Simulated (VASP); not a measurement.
# MnAl12 (Im-3) in VASP: further runs

The runs below take MnAl12 through single point, with PBEsol.

Everything below comes from runs of VASP 6.6.1. Logs are shortened: lines on timing, memory, paths and dates and some standing lists are left out, and cuts for length are marked.

## Step 1: The cell of the first run

Symmetry: Im-3, No. 204, cubic system. The conventional cell has a = 7.112 Å, b = 7.112 Å, c = 7.112 Å, α = 90.00°, β = 90.00°, γ = 90.00°. Mn (site symmetry m-3) has 12 Al at 2.55 Å within 3.4 Å. Al (site symmetry m) has 1 Mn at 2.55 Å and 10 Al at 2.61 to 2.74 Å within 3.4 Å.

## Step 2: Single point, PBEsol (13.84 Å³/atom)

File INCAR:

```
PREC     = Accurate       # precision mode
ENCUT    = 520            # plane-wave cutoff, eV
EDIFF    = 1E-6           # SCF threshold, eV
ISMEAR   = 0              # smearing method
SIGMA    = 0.1            # smearing width, eV
LREAL    = F              # projectors in reciprocal space
LASPH    = T              # aspherical terms in the spheres
NELM     = 100            # most SCF steps
ALGO     = Fast           # electronic algorithm
ISIF     = 2              # what is computed and relaxed
LWAVE    = F              # write WAVECAR
LCHARG   = F              # write CHGCAR
GGA      = PS             # functional
NBANDS   = 36             # bands
```

File KPOINTS:

```
Automatic mesh
0
Gamma
  8 8 8
```

File POSCAR:

```
MnAl12
1.0
   -3.5561751198      3.5561751198      3.5561751198
    3.5561751198     -3.5561751198      3.5561751198
    3.5561751198      3.5561751198     -3.5561751198
Mn Al
1 12
Direct
    0.0000000000      0.0000000000      0.0000000000
    0.3077016787      0.1243209597      0.8166192810
    0.6922983213      0.8756790403      0.1833807190
    0.6922983213      0.5089176023      0.8166192810
    0.3077016787      0.4910823977      0.1833807190
    0.1243209597      0.8166192810      0.3077016787
    0.8756790403      0.1833807190      0.6922983213
    0.5089176023      0.8166192810      0.6922983213
    0.4910823977      0.1833807190      0.3077016787
    0.8166192810      0.3077016787      0.1243209597
    0.1833807190      0.6922983213      0.8756790403
    0.8166192810      0.6922983213      0.5089176023
    0.1833807190      0.3077016787      0.4910823977
```

Potentials or basis: VASP PAW PBE potentials, release 64 (Mn_pv, Al).

Command:

```sh
cat potpaw_PBE.64/Mn_pv/POTCAR potpaw_PBE.64/Al/POTCAR > POTCAR
mpirun -np 1 vasp_std > vasp.out
```

OUTCAR:

```text
PREC = Accurate
   ENCUT = 520
   EDIFF = 1E-6
   ISMEAR = 0
   LREAL = F
   LASPH = T
   NELM = 100
   ISIF = 2
   GGA = PS

 ion  position               nearest neighbor table
   1  0.000  0.000  0.000-   2 2.55   3 2.55   4 2.55   5 2.55   6 2.55   7 2.55   8 2.55   9 2.55
                            10 2.55  11 2.55  12 2.55  13 2.55
   2  0.308  0.124  0.817-   1 2.55   5 2.61   8 2.64  13 2.64  10 2.64   6 2.64  11 2.70  12 2.70
                             7 2.70   9 2.70   4 2.74
   3  0.692  0.876  0.183-   1 2.55   4 2.61   9 2.64  12 2.64   7 2.64  11 2.64  10 2.70   8 2.70
                            13 2.70   6 2.70   5 2.74
   4  0.692  0.509  0.817-   1 2.55   3 2.61   7 2.64  13 2.64   9 2.64  10 2.64  11 2.70  12 2.70
                             8 2.70   6 2.70   2 2.74
   5  0.308  0.491  0.183-   1 2.55   2 2.61   6 2.64  12 2.64   8 2.64  11 2.64   9 2.70  10 2.70
                             7 2.70  13 2.70   3 2.74
   6  0.124  0.817  0.308-   1 2.55   9 2.61   5 2.64  10 2.64  12 2.64   2 2.64  11 2.70   3 2.70
                            13 2.70   4 2.70   8 2.74
   7  0.876  0.183  0.692-   1 2.55   8 2.61   4 2.64  11 2.64  13 2.64   3 2.64  10 2.70  12 2.70
                             5 2.70   2 2.70   9 2.74
   8  0.509  0.817  0.692-   1 2.55   7 2.61   2 2.64  11 2.64   5 2.64  13 2.64  12 2.70   3 2.70
                             4 2.70  10 2.70   6 2.74
   9  0.491  0.183  0.308-   1 2.55   6 2.61   3 2.64  10 2.64  12 2.64   4 2.64   2 2.70   5 2.70
                            13 2.70  11 2.70   7 2.74
  10  0.817  0.308  0.124-   1 2.55  13 2.61   9 2.64   6 2.64   4 2.64   2 2.64   3 2.70   5 2.70
                             7 2.70   8 2.70  12 2.74
  11  0.183  0.692  0.876-   1 2.55  12 2.61   8 2.64   7 2.64   5 2.64   3 2.64   4 2.70   2 2.70
                             6 2.70   9 2.70  13 2.74
  12  0.817  0.692  0.509-   1 2.55  11 2.61   3 2.64   5 2.64   9 2.64   6 2.64   8 2.70   4 2.70
                             2 2.70   7 2.70  10 2.74
  13  0.183  0.308  0.491-   1 2.55  10 2.61   2 2.64   4 2.64   7 2.64   8 2.64   6 2.70   3 2.70
                             9 2.70   5 2.70  11 2.74

  LATTYP: Found a body centered cubic cell.
 ALAT       =     7.1123502396

  Lattice vectors:

 A1 = (  -3.5561751198,   3.5561751198,   3.5561751198)
 A2 = (   3.5561751198,  -3.5561751198,   3.5561751198)
 A3 = (   3.5561751198,   3.5561751198,  -3.5561751198)

Analysis of symmetry for initial positions (statically):
=====================================================================
 Subroutine PRICEL returns:
 Original cell was already a primitive cell.

[... 159 lines left out ...]
   EFERMI_NEDOS =   21; number of points for ismear=-14 and -15
   IALGO  =     68    algorithm
   IMIX   =      4    mixing-type and parameters
     AMIX     =   0.40;   BMIX     =  1.00
     AMIX_MAG =   1.60;   BMIX_MAG =  1.00
  volume/ion in A,a.u.               =      13.84        93.38
  Fermi-wavevector in a.u.,A,eV,Ry     =   1.061216  2.005407 15.322596  1.126179
  Thomas-Fermi vector in A             =   2.196624
   LORBIT       =      0    0 simple, 1 ext, 2 COOP (PROOUT), +10 PAW based schemes
   GGA     = PS    functional components
   LHFCALC =     F    Hartree Fock is set to
   AEXX    =    0.0000 exact exchange contribution
   IVDW    =     0    specifies the selected vdW correction
   LEPSILON=     F    determine dielectric tensor
   LRPA    =     F    only Hartree local field effects (RPA)
 non-spin polarized calculation
 RMM-DIIS sequential band-by-band and
 Gauss-broadening in eV      SIGMA  =   0.10
  energy-cutoff  :      520.00
  volume of cell :      179.89
 maximum number of plane-waves:      4904
 NGX is ok and might be reduce to    48
   NGX = 23   NGY = 23   NGZ = 23

 number of electron      49.0000013 magnetization

 Free energy of the ion-electron system (eV)
  ---------------------------------------------------
  ext. energy  EPLUGINS =         0.00000000
  ---------------------------------------------------
  free energy    TOTEN  =       -58.90482631 eV

  energy without entropy =      -58.89280257  energy(sigma->0) =      -58.89881444

 E-fermi :   9.5165     XC(G=0): -11.0182

 val. band max:        9.4861076413   @ k =  -0.3750   0.3750   0.3750
 cond. band min:       9.5482800088   @ k =   0.5000   0.5000   0.2500
 fundamental gap:      0.0621723674
 Fermi energy:         9.5165169562

 k-point     1 :       0.0000    0.0000    0.0000
  band No.  band energies     occupation
      1     -37.8768      2.00000
      2     -37.8768      2.00000
      3     -37.8768      2.00000
      4      -2.3799      2.00000
      5       2.7441      2.00000
      6       2.7441      2.00000
[... 925 lines left out ...]
     35      13.0066      0.00000
     36      13.2974      0.00000

 [... further k-points ...]

------------------------ aborting loop because EDIFF is reached ----------------------------------------

  FORCE on cell =-STRESS in cart. coord.  units (eV):
  Direction    XX          YY          ZZ          XY          YZ          ZX
  --------------------------------------------------------------------------------------
  -------------------------------------------------------------------------------------
  Total       18.3722297     18.3722297     18.3722297     -0.0000000      0.0000000      0.0000000
  in kB      163.6300418    163.6300418    163.6300418     -0.0000000      0.0000000      0.0000000
  external PRESSURE =     163.6300418 kB  Pullay stress =       0.0000000 kB

 VOLUME and BASIS-vectors are now :
 -----------------------------------------------------------------------------
  energy-cutoff  :      520.00
  volume of cell :      179.89
      direct lattice vectors                 reciprocal lattice vectors
    -3.556175120  3.556175120  3.556175120     0.000000000  0.140600500  0.140600500
     3.556175120 -3.556175120  3.556175120     0.140600500  0.000000000  0.140600500
     3.556175120  3.556175120 -3.556175120     0.140600500  0.140600500  0.000000000

 POSITION                                       TOTAL-FORCE (eV/Angst)
 -----------------------------------------------------------------------------------
      0.00000      0.00000      0.00000         0.000000      0.000000      0.000000
      2.25191      3.55618     -1.36769         0.010218      0.000000      0.007832
      1.30427      0.00000      4.92387        -0.010218     -0.000000     -0.007832
      2.25191      3.55618      1.36769         0.010218     -0.000000     -0.007832
      1.30427      0.00000      2.18848        -0.010218      0.000000      0.007832
      3.55618     -1.36769      2.25191         0.000000      0.007832      0.010218
      0.00000      4.92387      1.30427        -0.000000     -0.007832     -0.010218
      3.55618      1.36769      2.25191        -0.000000     -0.007832      0.010218
      0.00000      2.18848      1.30427         0.000000      0.007832     -0.010218
     -1.36769      2.25191      3.55618         0.007832      0.010218      0.000000
      4.92387      1.30427      0.00000        -0.007832     -0.010218      0.000000
      1.36769      2.25191      3.55618        -0.007832      0.010218     -0.000000
      2.18848      1.30427      0.00000         0.007832     -0.010218      0.000000
 -----------------------------------------------------------------------------------
    total drift:                               -0.000000      0.000000      0.000000

  FREE ENERGIE OF THE ION-ELECTRON SYSTEM (eV)
  ---------------------------------------------------
  free  energy   TOTEN  =       -58.9048263112 eV

  energy  without entropy=      -58.8928025672  energy(sigma->0) =      -58.89881444
```

OSZICAR:

```text
N       E                     dE             d eps       ncg     rms          rms(c)
DAV:   1     0.167716610565E+03    0.16772E+03   -0.20612E+04  2800   0.117E+03
DAV:   2    -0.470141696664E+02   -0.21473E+03   -0.20027E+03  2588   0.225E+02
DAV:   3    -0.614445230192E+02   -0.14430E+02   -0.13606E+02  3212   0.538E+01
DAV:   4    -0.618456944023E+02   -0.40117E+00   -0.39790E+00  3084   0.915E+00
[... 10 lines left out ...]
RMM:  15    -0.589048358343E+02   -0.19128E-04   -0.23429E-04  4112   0.660E-02    0.746E-02
RMM:  16    -0.589048348454E+02    0.98883E-06   -0.17737E-05  3061   0.179E-02    0.113E-01
RMM:  17    -0.589048288692E+02    0.59762E-05   -0.62799E-06  2876   0.132E-02    0.448E-02
RMM:  18    -0.589048266947E+02    0.21745E-05   -0.31599E-06  2403   0.746E-03    0.125E-02
RMM:  19    -0.589048263112E+02    0.38354E-06   -0.59765E-07  1782   0.373E-03
   1 F= -.58904826E+02 E0= -.58898814E+02  d E =-.120237E-01
```

stdout:

```text
POSCAR found type information on POSCAR MnAl
 POSCAR found :  2 types and      13 ions
 scaLAPACK will be used
 -----------------------------------------------------------------------------
|                                                                             |
|                                                                             |
|     You enforced a specific xc type in the INCAR file but a different       |
|     I HOPE YOU KNOW WHAT YOU ARE DOING!                                     |
|                                                                             |
 -----------------------------------------------------------------------------

 LDA part: xc-table for (Slater+PW92), standard interpolation
 POSCAR, INCAR and KPOINTS ok, starting setup
 FFT: planning ... GRIDC
 FFT: planning ... GRID_SOFT
 FFT: planning ... GRID
 WAVECAR not read
 entering main loop
```

Run time: 3.4 min. Hardware: 1 thread of Intel Xeon 6975P-C (Granite Rapids), shared host; peak memory 0.42 GiB.

Results:

```yaml
Free_energy: -58.9048 eV
Pressure: 16.4 GPa
Largest_force: 0.013 eV/Å
Band_gap_on_the_k_mesh: zero (an odd number of electrons rules out a gap without spin polarisation)
```

Forces in eV/Å, atoms in the order of the input:
```
Mn   0.000  0.000  0.000
Al   0.010  0.000  0.008
Al  -0.010  0.000 -0.008
Al   0.010  0.000 -0.008
Al  -0.010  0.000  0.008
Al   0.000  0.008  0.010
Al   0.000 -0.008 -0.010
Al   0.000 -0.008  0.010
Al   0.000  0.008 -0.010
Al   0.008  0.010  0.000
Al  -0.008 -0.010  0.000
Al  -0.008  0.010  0.000
Al   0.008 -0.010  0.000
```

Caveat: the cell stands under pressure; the PAW data sets were made with another functional, which shifts forces and pressure a little; the run has no spin polarisation. Spin polarisation is off, so any magnetic state and its effect on volume and gap are missing.

(Continued in part 2 of 2.)

The gap in the log of VASP goes by the Fermi energy; the results here count the filled bands.